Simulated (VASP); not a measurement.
# BaTiO3 (Amm2) in VASP: a series of runs

BaTiO3 is run at these levels: PBEsol; tasks: single point.

Program: VASP 6.6.1. These are calculated values, not measurements. Logs are shortened: lines on timing, memory, paths and dates and some standing lists are left out, and cuts for length are marked.

### 1 The cell of the first run

It takes space group Amm2 (No. 38, orthorhombic). Conventional cell: a = 3.964 Å, b = 5.653 Å, c = 5.620 Å, α = 90.00°, β = 90.00°, γ = 90.00°. Within 3.6 Å of Ba (site symmetry mm2) lie 12 O at 2.74 to 2.88 Å and 8 Ti at 3.39 to 3.49 Å. Within 2.5 Å of Ti (site symmetry mm2) lie 6 O at 1.87 to 2.12 Å. Within 2.6 Å of O (site symmetry mm2) lie 2 Ti at 1.99 Å. O (site symmetry m) has 2 Ti at 1.87 to 2.12 Å within 2.5 Å.

### 2 Single point, PBEsol

The input, INCAR:

```
PREC = Accurate
ENCUT = 520
EDIFF = 1E-6
ISMEAR = -1
SIGMA = 0.02
LREAL = False
LASPH = True
NELM = 100
ALGO = Normal
ISIF = 2
LWAVE = False
LCHARG = False
GGA = PS
NBANDS = 51
```

The input, KPOINTS:

```
regular mesh
0
Gamma
  7 5 5
```

The input, POSCAR:

```
BaTiO3
1.0
    3.9637727591      0.0000000000      0.0000000000
    0.0000000000      5.6532505891      0.0000000000
    0.0000000000      0.0000000000      5.6204586900
Ba Ti O
2 2 6
Direct
    0.0000000000      0.0000000000      0.0056892791
    0.0000000000      0.5000000000      0.5056892791
    0.5000000000      0.0000000000      0.5172257608
    0.5000000000      0.5000000000      0.0172257608
    0.0000000000      0.0000000000      0.4930383218
    0.5000000000      0.7535944689      0.7404633191
    0.5000000000      0.2464055311      0.7404633191
    0.0000000000      0.5000000000      0.9930383218
    0.5000000000      0.2535944689      0.2404633191
    0.5000000000      0.7464055311      0.2404633191
```

Potentials or basis: VASP PAW PBE potentials, release 64 (Ba_sv, Ti_sv, O).

Command:

```sh
$ cat potpaw_PBE.64/Ba_sv/POTCAR potpaw_PBE.64/Ti_sv/POTCAR potpaw_PBE.64/O/POTCAR > POTCAR
$ mpirun -np 1 vasp_std > vasp.out
```

OUTCAR:

```text
PREC = Accurate
   ENCUT = 520
   EDIFF = 1E-6
   ISMEAR = -1
   LREAL = False
   LASPH = True
   NELM = 100
   ISIF = 2
   GGA = PS

 ion  position               nearest neighbor table
   1  0.000  0.000  0.006-   5 2.74   9 2.78  10 2.78   9 2.78  10 2.78   8 2.83   8 2.83   6 2.84
                             7 2.84   6 2.84   7 2.84   5 2.88   3 3.39   3 3.39   4 3.45   4 3.45
   2  0.000  0.500  0.506-   8 2.74   7 2.78   6 2.78   6 2.78   7 2.78   5 2.83   5 2.83  10 2.84
                             9 2.84   9 2.84  10 2.84   8 2.88   4 3.39   4 3.39   3 3.45   3 3.45
   3  0.500  0.000  0.517-   6 1.87   7 1.87   5 1.99   5 1.99  10 2.12   9 2.12   1 3.39   1 3.39
                             2 3.45   2 3.45   2 3.45   2 3.45   1 3.49   1 3.49
   4  0.500  0.500  0.017-   9 1.87  10 1.87   8 1.99   8 1.99   6 2.12   7 2.12   2 3.39   2 3.39
                             1 3.45   1 3.45   1 3.45   1 3.45   2 3.49   2 3.49
   5  0.000  0.000  0.493-   3 1.99   3 1.99   1 2.74   2 2.83   2 2.83   1 2.88
   6  0.500  0.754  0.740-   3 1.87   4 2.12   2 2.78   2 2.78   1 2.84   1 2.84
   7  0.500  0.246  0.740-   3 1.87   4 2.12   2 2.78   2 2.78   1 2.84   1 2.84
   8  0.000  0.500  0.993-   4 1.99   4 1.99   2 2.74   1 2.83   1 2.83   2 2.88
   9  0.500  0.254  0.240-   4 1.87   3 2.12   1 2.78   1 2.78   2 2.84   2 2.84
  10  0.500  0.746  0.240-   4 1.87   3 2.12   1 2.78   1 2.78   2 2.84   2 2.84

  LATTYP: Found a simple orthorhombic cell.
 ALAT       =     3.9637727591
 B/A-ratio  =     1.4179568385
 C/A-ratio  =     1.4262297394

  Lattice vectors:

 A1 = (  -3.9637727591,   0.0000000000,   0.0000000000)
 A2 = (   0.0000000000,   0.0000000000,   5.6204586900)
 A3 = (   0.0000000000,   5.6532505891,   0.0000000000)

Analysis of symmetry for initial positions (statically):
=====================================================================
 Subroutine PRICEL returns following result:

  LATTYP: Found a base centered orthorhombic cell.
 ALAT       =     5.6204586900
 B/A-ratio  =     1.0058343813
 C/A-ratio  =     0.7052400841

  Lattice vectors:

 A1 = (   0.0000000000,  -2.8266252945,  -2.8102293450)
 A2 = (   0.0000000000,   2.8266252945,  -2.8102293450)
 A3 = (   3.9637727591,   0.0000000000,   0.0000000000)

   2 primitive cells build up your supercell.

 Routine SETGRP: Setting up the symmetry group for a
 simple orthorhombic supercell.

 Subroutine GETGRP returns: Found  4 space group operations
 (whereof  4 operations were pure point group operations)
 out of a pool of  8 trial point group operations.

The static configuration has the point symmetry C_2v.

Analysis of symmetry for dynamics (positions and initial velocities):
=====================================================================
 Subroutine PRICEL returns following result:

  LATTYP: Found a base centered orthorhombic cell.
 ALAT       =     5.6204586900
 B/A-ratio  =     1.0058343813
 C/A-ratio  =     0.7052400841

  Lattice vectors:

 A1 = (   0.0000000000,  -2.8266252945,  -2.8102293450)
 A2 = (   0.0000000000,   2.8266252945,  -2.8102293450)
 A3 = (   3.9637727591,   0.0000000000,   0.0000000000)

   2 primitive cells build up your supercell.

 Routine SETGRP: Setting up the symmetry group for a
 simple orthorhombic supercell.

 Subroutine GETGRP returns: Found  4 space group operations
 (whereof  4 operations were pure point group operations)
 out of a pool of  8 trial point group operations.

The dynamic configuration has the point symmetry C_2v.

 Subroutine INISYM returns: Found  4 space group operations
 (whereof  4 operations are pure point group operations),
 and found     2 'primitive' translations

----------------------------------------------------------------------------------------

                                     Primitive cell

  volume of cell :      62.9722

  direct lattice vectors                    reciprocal lattice vectors
     0.000000000 -2.826625295 -2.810229345     0.000000000 -0.176889381 -0.177921422
     0.000000000  2.826625295 -2.810229345     0.000000000  0.176889381 -0.177921422
     3.963772759  0.000000000  0.000000000     0.252284896  0.000000000  0.000000000

  length of vectors
     3.985875001  3.985875001  3.963772759     0.250890186  0.250890186  0.252284896

  position of ions in fractional coordinates (direct lattice)
     0.994310721  0.994310721  0.000000000
     0.482774239  0.482774239  0.500000000
     0.506961678  0.506961678  0.000000000
     0.505942212  0.013131150  0.500000000
     0.013131150  0.505942212  0.500000000

  ion indices of the primitive-cell ions
   primitive index   ion index
                 1           1
                 2           3
                 3           5
                 4           9
                 5          10

----------------------------------------------------------------------------------------

 KPOINTS: regular mesh

Automatic generation of k-mesh.
 Grid dimensions read from file:
 generate k-points for:    7    5    5

 Generating k-lattice:

  Cartesian coordinates                     Fractional coordinates (reciprocal lattice)
     0.036040699  0.000000000  0.000000000     0.142857143  0.000000000  0.000000000
     0.000000000  0.035377876  0.000000000     0.000000000  0.200000000  0.000000000
     0.000000000  0.000000000  0.035584284     0.000000000  0.000000000  0.200000000

  Length of vectors
     0.036040699  0.035377876  0.035584284

  Shift w.r.t. Gamma in fractional coordinates (k-lattice)
     0.000000000  0.000000000  0.000000000

 Subroutine IBZKPT returns following result:
 ===========================================

 Found     36 irreducible k-points:

 Following reciprocal coordinates:
            Coordinates               Weight
  0.000000  0.000000  0.000000      1.000000
  0.142857  0.000000  0.000000      2.000000
  0.285714  0.000000  0.000000      2.000000
  0.428571  0.000000  0.000000      2.000000
  0.000000  0.200000  0.000000      2.000000
  0.142857  0.200000  0.000000      4.000000
[... 16 lines left out ...]
  0.285714  0.400000  0.200000      8.000000
  0.428571  0.400000  0.200000      8.000000
 [... further k-points ...]
   k-points           NKPTS =     36   k-points in BZ     NKDIM =     36   number of bands    NBANDS=     51
   number of dos      NEDOS =    301   number of ions     NIONS =     10
   total plane-waves  NPLWV =  52920
   dimension x,y,z NGX =    30 NGY =   42 NGZ =   42
   dimension x,y,z NGXF=    60 NGYF=   84 NGZF=   84
   ions per type =               2   2   6
   NGX,Y,Z   is equivalent  to a cutoff of  12.58, 12.35, 12.42 a.u.
   NGXF,Y,Z  is equivalent  to a cutoff of  25.16, 24.70, 24.85 a.u.
 SYSTEM =  unknown system
   PREC   = accura    normal or accurate (medium, high low for compatibility)
   ISTART =      0    job   : 0-new  1-cont  2-samecut
   ICHARG =      2    charge: 1-file 2-atom 10-const
   ISPIN  =      1    spin polarized calculation?
   LNONCOLLINEAR =      F non collinear calculations
   LSORBIT =      F    spin-orbit coupling
   LASPH  =      T    aspherical Exc in radial PAW
   ENCUT  =  520.0 eV  38.22 Ry    6.18 a.u.   7.37 10.51 10.45*2*pi/ulx,y,z
   NELM   =    100;   NELMIN=  2; NELMDL= -5     # of ELM steps
   EDIFF  = 0.1E-05   stopping-criterion for ELM
   LREAL  =      F    real-space projection
   EDIFFG = 0.1E-04   stopping-criterion for IOM
   NSW    =      0    number of steps for IOM
   IBRION =     -1    ionic relax: 0-MD 1-quasi-New 2-CG
   NFREE  =      0    steps in history (QN), initial steepest desc. (CG)
   ISIF   =      2    stress and relaxation
   ISYM   =      2    0-nonsym 1-usesym 2-fastsym
   POTIM  = 0.5000    time-step for ionic-motion
   TEBEG  =    0.0;   TEEND  =   0.0 temperature during run
   PSTRESS=    0.0 pullay stress
   NELECT =      80.0000    total number of electrons
   NUPDOWN=      -1.0000    fix difference up-down
   EMIN   =  10.00;   EMAX   =-10.00  energy-range for DOS
   EFERMI =   0.00;   METHOD = LEGACY
   ISMEAR =    -1;   SIGMA  =   0.02  broadening in eV -4-tet -1-fermi 0-gaus
   EFERMI_NEDOS =   21; number of points for ismear=-14 and -15
   IALGO  =     38    algorithm
   IMIX   =      4    mixing-type and parameters
     AMIX     =   0.40;   BMIX     =  1.00
     AMIX_MAG =   1.60;   BMIX_MAG =  1.00
  volume/ion in A,a.u.               =      12.59        84.99
  Fermi-wavevector in a.u.,A,eV,Ry     =   1.407274  2.659362 26.945241  1.980419
  Thomas-Fermi vector in A             =   2.529550
   LORBIT       =      0    0 simple, 1 ext, 2 COOP (PROOUT), +10 PAW based schemes
   GGA     = PS    functional components
   LHFCALC =     F    Hartree Fock is set to
   AEXX    =    0.0000 exact exchange contribution
   IVDW    =     0    specifies the selected vdW correction
   LEPSILON=     F    determine dielectric tensor
   LRPA    =     F    only Hartree local field effects (RPA)
 non-spin polarized calculation
  energy-cutoff  :      520.00
  volume of cell :      125.94
 maximum number of plane-waves:      3427
 NGX is ok and might be reduce to    30
   NGX = 15   NGY = 21   NGZ = 21

 number of electron      79.9999986 magnetization

 Free energy of the ion-electron system (eV)
  ---------------------------------------------------
  ext. energy  EPLUGINS =         0.00000000
  ---------------------------------------------------
  free energy    TOTEN  =       -83.98703678 eV

  energy without entropy =      -83.98703678  energy(sigma->0) =      -83.98703678

 E-fermi :   4.1873     XC(G=0): -11.6033

 val. band max:        3.7735831226   @ k =   0.4286   0.0000   0.0000
 cond. band min:       5.8570606847   @ k =   0.0000   0.0000   0.0000
 fundamental gap:      2.0834775621
 Fermi energy:         4.1873010978

 k-point     1 :       0.0000    0.0000    0.0000
  band No.  band energies     occupation
      1     -52.2940      2.00000
      2     -52.2917      2.00000
      3     -28.7223      2.00000
      4     -28.7218      2.00000
      5     -28.6685      2.00000
      6     -28.6668      2.00000
[... 43 lines left out ...]
     50       8.7919      0.00000
     51       8.9802      0.00000
[... 1240 lines left out ...]
     50      11.4308      0.00000
     51      11.6063      0.00000

 [... further k-points ...]

------------------------ aborting loop because EDIFF is reached ----------------------------------------

  FORCE on cell =-STRESS in cart. coord.  units (eV):
  Direction    XX          YY          ZZ          XY          YZ          ZX
  --------------------------------------------------------------------------------------
  -------------------------------------------------------------------------------------
  Total        1.5109171      1.5392988      3.1226045      0.0000000      0.0000000      0.0000000
  in kB       19.2208450     19.5818979     39.7236195      0.0000000      0.0000000      0.0000000
  external PRESSURE =      26.1754541 kB  Pullay stress =       0.0000000 kB

 VOLUME and BASIS-vectors are now :
 -----------------------------------------------------------------------------
  energy-cutoff  :      520.00
  volume of cell :      125.94
      direct lattice vectors                 reciprocal lattice vectors
     3.963772759  0.000000000  0.000000000     0.252284896  0.000000000  0.000000000
     0.000000000  5.653250589  0.000000000     0.000000000  0.176889381  0.000000000
     0.000000000  0.000000000  5.620458690     0.000000000  0.000000000  0.177921422

 POSITION                                       TOTAL-FORCE (eV/Angst)
 -----------------------------------------------------------------------------------
      0.00000      0.00000      0.03198        -0.000000      0.000000     -0.032050
      0.00000      2.82663      2.84221        -0.000000      0.000000     -0.032050
      1.98189      0.00000      2.90705         0.000000      0.000000     -0.048466
      1.98189      2.82663      0.09682         0.000000      0.000000     -0.048466
      0.00000      0.00000      2.77110         0.000000      0.000000      0.017341
      1.98189      4.26026      4.16174        -0.000000     -0.016233      0.031588
      1.98189      1.39299      4.16174         0.000000      0.016233      0.031588
      0.00000      2.82663      5.58133         0.000000     -0.000000      0.017341
      1.98189      1.43363      1.35151        -0.000000     -0.016233      0.031588
      1.98189      4.21962      1.35151        -0.000000      0.016233      0.031588
 -----------------------------------------------------------------------------------
    total drift:                                0.000000      0.000000      0.001072

  FREE ENERGIE OF THE ION-ELECTRON SYSTEM (eV)
  ---------------------------------------------------
  free  energy   TOTEN  =       -83.9870367796 eV

  energy  without entropy=      -83.9870367795  energy(sigma->0) =      -83.98703678
```

Run time: 2.6 min. Hardware: 1 thread of Intel Xeon 6975P-C (Granite Rapids), shared host; peak memory 0.34 GiB.

Results:

* Free energy: -83.9870 eV
* Pressure: 2.6 GPa
* Largest force: 0.048 eV/Å
* Band gap on the k mesh: 2.08 eV

Forces in eV/Å, atoms in the order of the input:
```
Ba   0.000  0.000 -0.032
Ba   0.000  0.000 -0.032
Ti   0.000  0.000 -0.048
Ti   0.000  0.000 -0.048
O    0.000  0.000  0.017
O    0.000 -0.016  0.032
O    0.000  0.016  0.032
O    0.000  0.000  0.017
O    0.000 -0.016  0.032
O    0.000  0.016  0.032
```

Levels at points of the mesh, in eV from the valence-band top:
| k point | band 38 | band 39 | band 40 | band 41 | band 42 | band 43 |
| --- | --- | --- | --- | --- | --- | --- |
| (0.00, 0.00, 0.00) | -0.30 | -0.26 | -0.13 | 2.08 | 2.19 | 2.30 |

Caveat: the PAW data sets were made with another functional, which shifts forces and pressure a little; spin-orbit coupling is left out, which moves the levels of the heavy elements. A k mesh can miss the band edges.

(Continued in part 2 of 2.)
